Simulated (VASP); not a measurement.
# Y2C (R-3m) in VASP: further runs

The runs below take Y2C through electric field gradients, with PBEsol.

Everything below comes from runs of VASP 6.6.1. Logs are shortened: lines on timing, memory, paths and dates and some standing lists are left out, and cuts for length are marked.

### 1 The cell of the first run

It takes space group R-3m (No. 166, trigonal). The conventional cell has a = 3.613 Å, b = 3.613 Å, c = 17.904 Å, α = 90.00°, β = 90.00°, γ = 120.00°. Y (site symmetry 3m) has 3 C at 2.48 Å and 9 Y at 3.41 to 3.61 Å within 3.7 Å. Within 3.3 Å of C (site symmetry -3m) lie 6 Y at 2.48 Å.

### 2 Electric field gradients, PBEsol (22.49 Å³/atom)

INCAR

```
SYSTEM = Y2C
  PREC = Accurate
  ENCUT = 520
  EDIFF = 1E-8
  ISMEAR = -1
  SIGMA = 0.05
  LREAL = .FALSE.
  LASPH = .TRUE.
  NELM = 60
  ALGO = Normal
  ISIF = 2
  LWAVE = .FALSE.
  LCHARG = .FALSE.
  GGA = PS
  LEFG = .TRUE.
  NBANDS = 20
```

KPOINTS

```
regular mesh
0
G
  11 11 11
  0 0 0
```

POSCAR

```
Y2C
1.0
    1.8063575888      1.0429010402      5.9679730945
   -1.8063575888      1.0429010402      5.9679730945
    0.0000000000     -2.0858020803      5.9679730945
Y C
2 1
Direct
    0.2579300000      0.2579300000      0.2579300000
    0.7420700000      0.7420700000      0.7420700000
    0.0000000000      0.0000000000      0.0000000000
```

Potentials or basis: VASP PAW PBE potentials, release 64 (Y_sv, C).

The run is started by

```bash
$ cat potpaw_PBE.64/Y_sv/POTCAR potpaw_PBE.64/C/POTCAR > POTCAR
$ mpirun -np 1 vasp_std > vasp.out
```

OUTCAR:

```text
SYSTEM = Y2C
   PREC = Accurate
   ENCUT = 520
   EDIFF = 1E-8
   ISMEAR = -1
   LREAL = .FALSE.
   LASPH = .TRUE.
   NELM = 60
   ISIF = 2
   GGA = PS

 ion  position               nearest neighbor table
   1  0.258  0.258  0.258-   3 2.48   3 2.48   3 2.48   2 3.41   2 3.41   2 3.41   2 3.88   2 3.88
                             2 3.88
   2  0.742  0.742  0.742-   3 2.48   3 2.48   3 2.48   1 3.41   1 3.41   1 3.41   1 3.88   1 3.88
                             1 3.88
   3  0.000  0.000  0.000-   2 2.48   2 2.48   1 2.48   1 2.48   2 2.48   1 2.48

  LATTYP: Found a trigonal (rhomboedric) cell.
 ALAT       =     6.3219675082
 COS(alpha) =     0.8367200222

  Lattice vectors:

 A1 = (   1.8063575888,   1.0429010402,   5.9679730945)
 A2 = (  -1.8063575888,   1.0429010402,   5.9679730945)
 A3 = (   0.0000000000,  -2.0858020803,   5.9679730945)

Analysis of symmetry for initial positions (statically):
=====================================================================
 Subroutine PRICEL returns:
 Original cell was already a primitive cell.

 Routine SETGRP: Setting up the symmetry group for a
 trigonal (rhombohedral) supercell.

 Subroutine GETGRP returns: Found 12 space group operations
 (whereof 12 operations were pure point group operations)
 out of a pool of 12 trial point group operations.

The static configuration has the point symmetry D_3d.

Analysis of symmetry for dynamics (positions and initial velocities):
=====================================================================
 Subroutine PRICEL returns:
 Original cell was already a primitive cell.

 Routine SETGRP: Setting up the symmetry group for a
 trigonal (rhombohedral) supercell.

 Subroutine GETGRP returns: Found 12 space group operations
 (whereof 12 operations were pure point group operations)
 out of a pool of 12 trial point group operations.

The dynamic configuration has the point symmetry D_3d.

 Subroutine INISYM returns: Found 12 space group operations
 (whereof 12 operations are pure point group operations),
 and found     1 'primitive' translations

----------------------------------------------------------------------------------------

                                     Primitive cell

  volume of cell :      67.4567

  direct lattice vectors                    reciprocal lattice vectors
     1.806357589  1.042901040  5.967973094     0.276800121  0.159810625  0.055853692
    -1.806357589  1.042901040  5.967973094    -0.276800121  0.159810625  0.055853692
     0.000000000 -2.085802080  5.967973094     0.000000000 -0.319621249  0.055853692

  length of vectors
     6.321967508  6.321967508  6.321967508     0.324464756  0.324464756  0.324464756

  position of ions in fractional coordinates (direct lattice)
     0.257930000  0.257930000  0.257930000
     0.742070000  0.742070000  0.742070000
     0.000000000  0.000000000  0.000000000

  ion indices of the primitive-cell ions
   primitive index   ion index
                 1           1
                 2           2
                 3           3

----------------------------------------------------------------------------------------

 KPOINTS: regular mesh

Automatic generation of k-mesh.
 Grid dimensions read from file:
 generate k-points for:   11   11   11

 Generating k-lattice:

  Cartesian coordinates                     Fractional coordinates (reciprocal lattice)
     0.025163647  0.014528239  0.005077608     0.090909091 -0.000000000  0.000000000
    -0.025163647  0.014528239  0.005077608    -0.000000000  0.090909091  0.000000000
     0.000000000 -0.029056477  0.005077608     0.000000000  0.000000000  0.090909091

  Length of vectors
     0.029496796  0.029496796  0.029496796

  Shift w.r.t. Gamma in fractional coordinates (k-lattice)
     0.000000000  0.000000000  0.000000000

 Subroutine IBZKPT returns following result:
 ===========================================

 Found    146 irreducible k-points:

 Following reciprocal coordinates:
            Coordinates               Weight
  0.000000  0.000000  0.000000      1.000000
  0.090909 -0.000000 -0.000000      6.000000
  0.181818  0.000000 -0.000000      6.000000
  0.272727 -0.000000 -0.000000      6.000000
  0.363636  0.000000 -0.000000      6.000000
  0.454545  0.000000 -0.000000      6.000000
[... 16 lines left out ...]
 -0.272727  0.181818 -0.000000     12.000000
 -0.181818  0.181818  0.000000      6.000000
 [... further k-points ...]
   k-points           NKPTS =    146   k-points in BZ     NKDIM =    146   number of bands    NBANDS=     20
   number of dos      NEDOS =    301   number of ions     NIONS =      3
   total plane-waves  NPLWV = 110592
   dimension x,y,z NGX =    48 NGY =   48 NGZ =   48
   dimension x,y,z NGXF=    96 NGYF=   96 NGZF=   96
   ions per type =               2   1
   NGX,Y,Z   is equivalent  to a cutoff of  12.62, 12.62, 12.62 a.u.
   NGXF,Y,Z  is equivalent  to a cutoff of  25.24, 25.24, 25.24 a.u.
 SYSTEM =  Y2C
   PREC   = accura    normal or accurate (medium, high low for compatibility)
   ISTART =      0    job   : 0-new  1-cont  2-samecut
   ICHARG =      2    charge: 1-file 2-atom 10-const
   ISPIN  =      1    spin polarized calculation?
   LNONCOLLINEAR =      F non collinear calculations
   LSORBIT =      F    spin-orbit coupling
   LASPH  =      T    aspherical Exc in radial PAW
   ENCUT  =  520.0 eV  38.22 Ry    6.18 a.u.  11.75 11.75 11.75*2*pi/ulx,y,z
   NELM   =     60;   NELMIN=  2; NELMDL= -5     # of ELM steps
   EDIFF  = 0.1E-07   stopping-criterion for ELM
   LREAL  =      F    real-space projection
   EDIFFG = 0.1E-06   stopping-criterion for IOM
   NSW    =      0    number of steps for IOM
   IBRION =     -1    ionic relax: 0-MD 1-quasi-New 2-CG
   NFREE  =      0    steps in history (QN), initial steepest desc. (CG)
   ISIF   =      2    stress and relaxation
   ISYM   =      2    0-nonsym 1-usesym 2-fastsym
   POTIM  = 0.5000    time-step for ionic-motion
   TEBEG  =    0.0;   TEEND  =   0.0 temperature during run
   PSTRESS=    0.0 pullay stress
   NELECT =      26.0000    total number of electrons
   NUPDOWN=      -1.0000    fix difference up-down
   EMIN   =  10.00;   EMAX   =-10.00  energy-range for DOS
   EFERMI =   0.00;   METHOD = LEGACY
   ISMEAR =    -1;   SIGMA  =   0.05  broadening in eV -4-tet -1-fermi 0-gaus
   EFERMI_NEDOS =   21; number of points for ismear=-14 and -15
   IALGO  =     38    algorithm
   IMIX   =      4    mixing-type and parameters
     AMIX     =   0.40;   BMIX     =  1.00
     AMIX_MAG =   1.60;   BMIX_MAG =  1.00
  volume/ion in A,a.u.               =      22.49       151.74
  Fermi-wavevector in a.u.,A,eV,Ry     =   1.191400  2.251420 19.312575  1.419434
  Thomas-Fermi vector in A             =   2.327463
   LORBIT       =      0    0 simple, 1 ext, 2 COOP (PROOUT), +10 PAW based schemes
   GGA     = PS    functional components
   LHFCALC =     F    Hartree Fock is set to
   AEXX    =    0.0000 exact exchange contribution
   IVDW    =     0    specifies the selected vdW correction
   LEPSILON=     F    determine dielectric tensor
   LRPA    =     F    only Hartree local field effects (RPA)
 non-spin polarized calculation
  energy-cutoff  :      520.00
  volume of cell :       67.46
 maximum number of plane-waves:      1840
   NGX = 23   NGY = 23   NGZ = 23

 number of electron      26.0000000 magnetization

 Free energy of the ion-electron system (eV)
  ---------------------------------------------------
  ext. energy  EPLUGINS =         0.00000000
  ---------------------------------------------------
  free energy    TOTEN  =       -24.25323395 eV

  energy without entropy =      -24.22771101  energy(sigma->0) =      -24.24047248

 E-fermi :   3.2285     XC(G=0): -10.0299

 val. band max:        3.2260761839   @ k =  -0.4545   0.2727   0.0000
 cond. band min:       3.2291449660   @ k =  -0.3636   0.4545   0.0909
 fundamental gap:      0.0030687822
 Fermi energy:         3.2284573635

 k-point     1 :       0.0000    0.0000    0.0000
  band No.  band energies     occupation
      1     -38.6367      2.00000
      2     -38.5598      2.00000
      3     -19.0338      2.00000
      4     -18.4853      2.00000
      5     -18.4853      2.00000
      6     -18.4090      2.00000
[... 12 lines left out ...]
     19       7.4500      0.00000
[... 513 lines left out ...]
      4     -18.7676      2.00000
      5     -18.7253      2.00000
      6     -18.5647      2.00000
[... 12 lines left out ...]
     19       8.0763      0.00000
     20       8.9919      0.00000

 [... further k-points ...]

------------------------ aborting loop because EDIFF is reached ----------------------------------------

  FORCE on cell =-STRESS in cart. coord.  units (eV):
  Direction    XX          YY          ZZ          XY          YZ          ZX
  --------------------------------------------------------------------------------------
  -------------------------------------------------------------------------------------
  Total       -1.2081215     -1.2081215     -0.2912205      0.0000000     -0.0000000      0.0000000
  in kB      -28.6943403    -28.6943403     -6.9168383      0.0000000     -0.0000000      0.0000000
  external PRESSURE =     -21.4351730 kB  Pullay stress =       0.0000000 kB

 VOLUME and BASIS-vectors are now :
 -----------------------------------------------------------------------------
  energy-cutoff  :      520.00
  volume of cell :       67.46
      direct lattice vectors                 reciprocal lattice vectors
     1.806357589  1.042901040  5.967973094     0.276800121  0.159810625  0.055853692
    -1.806357589  1.042901040  5.967973094    -0.276800121  0.159810625  0.055853692
     0.000000000 -2.085802080  5.967973094     0.000000000 -0.319621249  0.055853692

 POSITION                                       TOTAL-FORCE (eV/Angst)
 -----------------------------------------------------------------------------------
      0.00000      0.00000      4.61796         0.000000      0.000000      0.472652
      0.00000      0.00000     13.28596         0.000000     -0.000000     -0.472652
      0.00000      0.00000      0.00000         0.000000      0.000000      0.000000
 -----------------------------------------------------------------------------------
    total drift:                                0.000000      0.000000     -0.000000

  FREE ENERGIE OF THE ION-ELECTRON SYSTEM (eV)
  ---------------------------------------------------
  free  energy   TOTEN  =       -24.2532339540 eV

  energy  without entropy=      -24.2277110099  energy(sigma->0) =      -24.24047248

 Electric field gradients (V/A^2)
---------------------------------------------------------------------
 ion       V_xx      V_yy      V_zz      V_xy      V_xz      V_yz
---------------------------------------------------------------------
   1       7.235     7.235   -14.469     0.000     0.000    -0.000
   2       7.235     7.235   -14.469     0.000    -0.000    -0.000
   3      -3.763    -3.763     7.526     0.000    -0.000    -0.000
---------------------------------------------------------------------

 Electric field gradients after diagonalization (V/A^2)
 (convention: |V_zz| > |V_xx| > |V_yy|)
----------------------------------------------------------------------
 ion       V_xx      V_yy      V_zz     asymmetry (V_yy - V_xx)/ V_zz
----------------------------------------------------------------------
   1       7.235     7.235   -14.469       0.000
   2       7.235     7.235   -14.469       0.000
   3      -3.763    -3.763     7.526       0.000
----------------------------------------------------------------------

           NMR quadrupolar parameters

 Cq : quadrupolar parameter    Cq=e*Q*V_zz/h
 eta: asymmetry parameters     (V_yy - V_xx)/ V_zz
 Q  : nuclear electric quadrupole moment in mb (millibarn)
----------------------------------------------------------------------
 ion       Cq(MHz)       eta       Q (mb)
----------------------------------------------------------------------
   1      -0.035       0.000       1.000
   2      -0.035       0.000       1.000
   3       0.018       0.000       1.000
----------------------------------------------------------------------
```

Wall time 6.3 min (1 thread of AMD EPYC 9R45 (Zen 5), shared host); peak memory 0.43 GiB.

Results:

| Item | Value |
| --- | --- |
| Free energy | -24.2532 eV |
| Pressure | -2.1 GPa |
| Largest force | 0.473 eV/Å |
| Band gap on the k mesh | zero (bands 13 and 14 overlap by 0.31 eV) |
| Largest electric field gradient by atom | Y -14.5; C +7.5 V/Å² |

Forces in eV/Å, atoms in the order of the input:
```
Y    0.000  0.000  0.473
Y    0.000  0.000 -0.473
C    0.000  0.000  0.000
```

Electric field gradients, principal values (V/Å²):
| atom | least | middle | greatest (by size) |
| --- | --- | --- | --- |
| 1 Y | 7.235 | 7.235 | -14.469 |
| 2 Y | 7.235 | 7.235 | -14.469 |
| 3 C | -3.763 | -3.763 | 7.526 |

Caveat: without QUAD_EFG the Cq values of the log hold for a quadrupole moment of 1 mb, not for the nuclei; the PAW data sets were made with another functional, which shifts forces and pressure a little.

(Part 1 of 3 ends here.)
